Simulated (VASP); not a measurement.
# Na16S7Cl (a cell with a defect) in VASP: a series of runs

One crystal, Na16S7Cl (a cell with a defect), is run at these levels: PBE; tasks: electric field gradients.

Everything below comes from runs of VASP 6.6.1. Logs are shortened: lines on timing, memory, paths and dates and some standing lists are left out, and cuts for length are marked.

## 1. The crystal as given

The cell holds a defect, 24 atoms: a = 9.190 Å, b = 9.190 Å, c = 9.190 Å, α = 60.00°, β = 60.00°, γ = 60.00°.

## 2. Electric field gradients, PBE

The input, INCAR:

```
PREC = Accurate
ENCUT = 520
EDIFF = 1E-8
ISMEAR = -1
SIGMA = 0.01
LREAL = Auto
LASPH = T
NELM = 100
ALGO = Fast
ISIF = 2
LWAVE = F
LCHARG = F
GGA = PE
LEFG = T
NELECT = 160.0
NBANDS = 98
```

The input, KPOINTS:

```
regular mesh
0
Gamma
  3 3 3
```

The input, POSCAR:

```
Na16S7Cl
1.0
    0.0000000000      6.4983089786      6.4983089786
    6.4983089786      0.0000000000      6.4983089786
    6.4983089786      6.4983089786      0.0000000000
Na Cl S
16 1 7
Direct
    0.1250000000      0.1250000000      0.1250000000
    0.1250000000      0.1250000000      0.6250000000
    0.1250000000      0.6250000000      0.1250000000
    0.1250000000      0.6250000000      0.6250000000
    0.6250000000      0.1250000000      0.1250000000
    0.6250000000      0.1250000000      0.6250000000
    0.6250000000      0.6250000000      0.1250000000
    0.6250000000      0.6250000000      0.6250000000
    0.3750000000      0.3750000000      0.3750000000
    0.3750000000      0.3750000000      0.8750000000
    0.3750000000      0.8750000000      0.3750000000
    0.3750000000      0.8750000000      0.8750000000
    0.8750000000      0.3750000000      0.3750000000
    0.8750000000      0.3750000000      0.8750000000
    0.8750000000      0.8750000000      0.3750000000
    0.8750000000      0.8750000000      0.8750000000
    0.0000000000      0.0000000000      0.0000000000
    0.0000000000      0.0000000000      0.5000000000
    0.0000000000      0.5000000000      0.0000000000
    0.0000000000      0.5000000000      0.5000000000
    0.5000000000      0.0000000000      0.0000000000
    0.5000000000      0.0000000000      0.5000000000
    0.5000000000      0.5000000000      0.0000000000
    0.5000000000      0.5000000000      0.5000000000
```

Potentials or basis: VASP PAW PBE potentials, release 64 (Na_pv, Cl, S).

Command:

```bash
$ cat potpaw_PBE.64/Na_pv/POTCAR potpaw_PBE.64/Cl/POTCAR potpaw_PBE.64/S/POTCAR > POTCAR
$ mpirun -np 1 vasp_std > vasp.out
```

OUTCAR:

```text
PREC = Accurate
   ENCUT = 520
   EDIFF = 1E-8
   ISMEAR = -1
   LREAL = Auto
   LASPH = T
   NELM = 100
   ISIF = 2
   GGA = PE
   NELECT = 160.0

 ion  position               nearest neighbor table
   1  0.125  0.125  0.125-
   2  0.125  0.125  0.625-
   3  0.125  0.625  0.125-
   4  0.125  0.625  0.625-
   5  0.625  0.125  0.125-
   6  0.625  0.125  0.625-
[... 16 lines left out ...]
  23  0.500  0.500  0.000-
  24  0.500  0.500  0.500-

  LATTYP: Found a face centered cubic cell.
 ALAT       =    12.9966179572

  Lattice vectors:

 A1 = (   0.0000000000,   6.4983089786,   6.4983089786)
 A2 = (   6.4983089786,   0.0000000000,   6.4983089786)
 A3 = (   6.4983089786,   6.4983089786,   0.0000000000)

Analysis of symmetry for initial positions (statically):
=====================================================================
 Subroutine PRICEL returns:
 Original cell was already a primitive cell.

 Routine SETGRP: Setting up the symmetry group for a
 face centered cubic supercell.

 Subroutine GETGRP returns: Found 48 space group operations
 (whereof 48 operations were pure point group operations)
 out of a pool of 48 trial point group operations.

The static configuration has the point symmetry O_h .

Analysis of symmetry for dynamics (positions and initial velocities):
=====================================================================
 Subroutine PRICEL returns:
 Original cell was already a primitive cell.

 Routine SETGRP: Setting up the symmetry group for a
 face centered cubic supercell.

 Subroutine GETGRP returns: Found 48 space group operations
 (whereof 48 operations were pure point group operations)
 out of a pool of 48 trial point group operations.

The dynamic configuration has the point symmetry O_h .

 Subroutine INISYM returns: Found 48 space group operations
 (whereof 48 operations are pure point group operations),
 and found     1 'primitive' translations

----------------------------------------------------------------------------------------

                                     Primitive cell

  volume of cell :     548.8214

  direct lattice vectors                    reciprocal lattice vectors
     0.000000000  6.498308979  6.498308979    -0.076943094  0.076943094  0.076943094
     6.498308979  0.000000000  6.498308979     0.076943094 -0.076943094  0.076943094
     6.498308979  6.498308979  0.000000000     0.076943094  0.076943094 -0.076943094

  length of vectors
     9.189996690  9.189996690  9.189996690     0.133269348  0.133269348  0.133269348

  position of ions in fractional coordinates (direct lattice)
     0.125000000  0.125000000  0.125000000
     0.125000000  0.125000000  0.625000000
     0.125000000  0.625000000  0.125000000
     0.125000000  0.625000000  0.625000000
     0.625000000  0.125000000  0.125000000
     0.625000000  0.125000000  0.625000000
[... 16 lines left out ...]
     0.500000000  0.500000000  0.000000000
     0.500000000  0.500000000  0.500000000

  ion indices of the primitive-cell ions
   primitive index   ion index
                 1           1
                 2           2
                 3           3
                 4           4
                 5           5
                 6           6
[... 16 lines left out ...]
                23          23
                24          24

----------------------------------------------------------------------------------------

 KPOINTS: regular mesh

Automatic generation of k-mesh.
 Grid dimensions read from file:
 generate k-points for:    3    3    3
[... 42 lines left out ...]
   NELM   =    100;   NELMIN=  2; NELMDL= -5     # of ELM steps
   EDIFF  = 0.1E-07   stopping-criterion for ELM
   LREAL  =      T    real-space projection
   EDIFFG = 0.1E-06   stopping-criterion for IOM
   NSW    =      0    number of steps for IOM
   IBRION =     -1    ionic relax: 0-MD 1-quasi-New 2-CG
   NFREE  =      0    steps in history (QN), initial steepest desc. (CG)
   ISIF   =      2    stress and relaxation
   ISYM   =      2    0-nonsym 1-usesym 2-fastsym
   POTIM  = 0.5000    time-step for ionic-motion
   TEBEG  =    0.0;   TEEND  =   0.0 temperature during run
   PSTRESS=    0.0 pullay stress
   NELECT =     160.0000    total number of electrons
   NUPDOWN=      -1.0000    fix difference up-down
   EMIN   =  10.00;   EMAX   =-10.00  energy-range for DOS
   EFERMI =   0.00;   METHOD = LEGACY
   ISMEAR =    -1;   SIGMA  =   0.01  broadening in eV -4-tet -1-fermi 0-gaus
   EFERMI_NEDOS =   21; number of points for ismear=-14 and -15
   IALGO  =     68    algorithm
   IMIX   =      4    mixing-type and parameters
     AMIX     =   0.40;   BMIX     =  1.00
     AMIX_MAG =   1.60;   BMIX_MAG =  1.00
  volume/ion in A,a.u.               =      22.87       154.32
  Fermi-wavevector in a.u.,A,eV,Ry     =   1.085520  2.051335 16.032473  1.178354
  Thomas-Fermi vector in A             =   2.221635
   LORBIT       =      0    0 simple, 1 ext, 2 COOP (PROOUT), +10 PAW based schemes
   GGA     = PE    functional components
   LHFCALC =     F    Hartree Fock is set to
   AEXX    =    0.0000 exact exchange contribution
   IVDW    =     0    specifies the selected vdW correction
   LEPSILON=     F    determine dielectric tensor
   LRPA    =     F    only Hartree local field effects (RPA)
 non-spin polarized calculation
 RMM-DIIS sequential band-by-band and
  energy-cutoff  :      520.00
  volume of cell :      548.82
 maximum number of plane-waves:     14809
 NGX is ok and might be reduce to    70
   NGX = 35   NGY = 35   NGZ = 35

 number of electron     159.9999837 magnetization

 Free energy of the ion-electron system (eV)
  ---------------------------------------------------
  ext. energy  EPLUGINS =         0.00000000
  ---------------------------------------------------
  free energy    TOTEN  =       -79.85432352 eV

  energy without entropy =      -79.85432352  energy(sigma->0) =      -79.85432352

 E-fermi :   0.8116     XC(G=0):  -7.8229

 val. band max:        0.5934949558   @ k =   0.0000   0.0000   0.0000
 cond. band min:       2.5925422977   @ k =   0.0000   0.0000   0.0000
 fundamental gap:      1.9990473419
 Fermi energy:         0.8116212981

 k-point     1 :       0.0000    0.0000    0.0000
  band No.  band energies     occupation
      1     -22.3658      2.00000
      2     -22.3398      2.00000
      3     -22.3398      2.00000
      4     -22.3398      2.00000
      5     -22.3223      2.00000
      6     -22.3223      2.00000
[... 369 lines left out ...]
     91       6.4719      0.00000
     92       6.6168      0.00000
 [bands above 92 left out]

------------------------ aborting loop because EDIFF is reached ----------------------------------------

  FORCE on cell =-STRESS in cart. coord.  units (eV):
  Direction    XX          YY          ZZ          XY          YZ          ZX
  --------------------------------------------------------------------------------------
  -------------------------------------------------------------------------------------
  Total       -1.4992229     -1.4992229     -1.4992229      0.0000000      0.0000000      0.0000000
  in kB       -4.3766893     -4.3766893     -4.3766893      0.0000000      0.0000000      0.0000000
  external PRESSURE =      -4.3766893 kB  Pullay stress =       0.0000000 kB

 VOLUME and BASIS-vectors are now :
 -----------------------------------------------------------------------------
  energy-cutoff  :      520.00
  volume of cell :      548.82
      direct lattice vectors                 reciprocal lattice vectors
     0.000000000  6.498308979  6.498308979    -0.076943094  0.076943094  0.076943094
     6.498308979  0.000000000  6.498308979     0.076943094 -0.076943094  0.076943094
     6.498308979  6.498308979  0.000000000     0.076943094  0.076943094 -0.076943094

 POSITION                                       TOTAL-FORCE (eV/Angst)
 -----------------------------------------------------------------------------------
      1.62458      1.62458      1.62458         0.312547      0.312547      0.312547
      4.87373      4.87373      1.62458        -0.312547     -0.312547      0.312547
      4.87373      1.62458      4.87373        -0.312547      0.312547     -0.312547
      8.12289      4.87373      4.87373        -0.045515      0.045515      0.045515
      1.62458      4.87373      4.87373         0.312547     -0.312547     -0.312547
      4.87373      8.12289      4.87373         0.045515     -0.045515      0.045515
[... 16 lines left out ...]
      3.24915      3.24915      6.49831         0.000000      0.000000      0.000000
      6.49831      6.49831      6.49831         0.000000     -0.000000     -0.000000
 -----------------------------------------------------------------------------------
    total drift:                                0.000000      0.000000      0.000000

  FREE ENERGIE OF THE ION-ELECTRON SYSTEM (eV)
  ---------------------------------------------------
  free  energy   TOTEN  =       -79.8543235170 eV

  energy  without entropy=      -79.8543235170  energy(sigma->0) =      -79.85432352

 Electric field gradients (V/A^2)
---------------------------------------------------------------------
 ion       V_xx      V_yy      V_zz      V_xy      V_xz      V_yz
---------------------------------------------------------------------
   1       0.000    -0.000    -0.000     4.851     4.851     4.851
   2       0.000     0.000    -0.000     4.851    -4.857    -4.857
   3       0.000    -0.000     0.000    -4.857     4.851    -4.857
   4       0.000    -0.000    -0.000     0.443     0.443    -0.449
   5      -0.000     0.000     0.000    -4.857    -4.857     4.851
   6      -0.000     0.000    -0.000     0.443    -0.449     0.443
[... 16 lines left out ...]
  23       5.750     5.750   -11.500   -18.185    -0.000    -0.000
  24       0.000    -0.000    -0.000    -0.000    -0.000    -0.000
---------------------------------------------------------------------

 Electric field gradients after diagonalization (V/A^2)
 (convention: |V_zz| > |V_xx| > |V_yy|)
----------------------------------------------------------------------
 ion       V_xx      V_yy      V_zz     asymmetry (V_yy - V_xx)/ V_zz
----------------------------------------------------------------------
   1      -4.851    -4.851     9.702       0.000
   2      -4.859    -4.851     9.710       0.001
   3      -4.859    -4.851     9.710       0.001
   4       0.449     0.441    -0.891       0.009
   5      -4.859    -4.851     9.710       0.001
   6       0.449     0.441    -0.891       0.009
[... 16 lines left out ...]
  23     -12.435   -11.500    23.935       0.039
  24       0.000     0.000    -0.001       0.000
----------------------------------------------------------------------

           NMR quadrupolar parameters

 Cq : quadrupolar parameter    Cq=e*Q*V_zz/h
 eta: asymmetry parameters     (V_yy - V_xx)/ V_zz
 Q  : nuclear electric quadrupole moment in mb (millibarn)
----------------------------------------------------------------------
 ion       Cq(MHz)       eta       Q (mb)
----------------------------------------------------------------------
   1       0.023       0.000       1.000
   2       0.023       0.001       1.000
   3       0.023       0.001       1.000
   4      -0.002       0.009       1.000
   5       0.023       0.001       1.000
   6      -0.002       0.009       1.000
[... 16 lines left out ...]
  23       0.058       0.039       1.000
  24      -0.000       0.000       1.000
----------------------------------------------------------------------
```

Run time: 7.9 min. Hardware: 1 thread of Intel Xeon 6975P-C (Granite Rapids), shared host; peak memory 0.77 GiB.

What came out:

```
Free energy            : -79.8543 eV
Largest force          : 0.541 eV/Å
Band gap on the k mesh : 2.00 eV, direct
```

Forces in eV/Å, atoms in the order of the input:
```
Na   0.313  0.313  0.313
Na  -0.313 -0.313  0.313
Na  -0.313  0.313 -0.313
Na  -0.046  0.046  0.046
Na   0.313 -0.313 -0.313
Na   0.046 -0.046  0.046
Na   0.046  0.046 -0.046
Na  -0.046 -0.046 -0.046
Na   0.046  0.046  0.046
Na  -0.046 -0.046  0.046
Na  -0.046  0.046 -0.046
Na  -0.313  0.313  0.313
Na   0.046 -0.046 -0.046
Na   0.313 -0.313  0.313
Na   0.313  0.313 -0.313
Na  -0.313 -0.313 -0.313
Cl   0.000  0.000  0.000
S    0.000  0.000  0.000
S    0.000  0.000  0.000
S    0.000  0.000  0.000
S    0.000  0.000  0.000
S    0.000  0.000  0.000
S    0.000  0.000  0.000
S    0.000  0.000  0.000
```

Electric field gradients, principal values (V/Å²):
```tsv
atom	Vxx	Vyy	Vzz
1 Na	-4.851	-4.851	9.702
2 Na	-4.851	-4.859	9.710
3 Na	-4.851	-4.859	9.710
4 Na	0.441	0.449	-0.891
5 Na	-4.851	-4.859	9.710
6 Na	0.441	0.449	-0.891
7 Na	0.441	0.449	-0.891
8 Na	0.449	0.449	-0.899
9 Na	0.449	0.449	-0.899
10 Na	0.441	0.449	-0.891
11 Na	0.441	0.449	-0.891
12 Na	-4.851	-4.859	9.710
13 Na	0.441	0.449	-0.891
14 Na	-4.851	-4.859	9.710
15 Na	-4.851	-4.859	9.710
16 Na	-4.851	-4.851	9.702
17 Cl	0.000	0.000	-0.001
18 S	-11.500	-12.434	23.934
19 S	-11.500	-12.434	23.934
20 S	-11.500	-12.435	23.935
21 S	-11.500	-12.434	23.934
22 S	-11.500	-12.435	23.935
23 S	-11.500	-12.435	23.935
24 S	0.000	0.000	-0.001
```

Caveat: the cell carries a net charge on a neutralising background, which shifts energy and pressure; the cell is charged against a uniform background, so pressure and absolute levels hang on convention. As with any semilocal functional, this PBE gap is likely too small.

(Continued in part 2 of 2.)
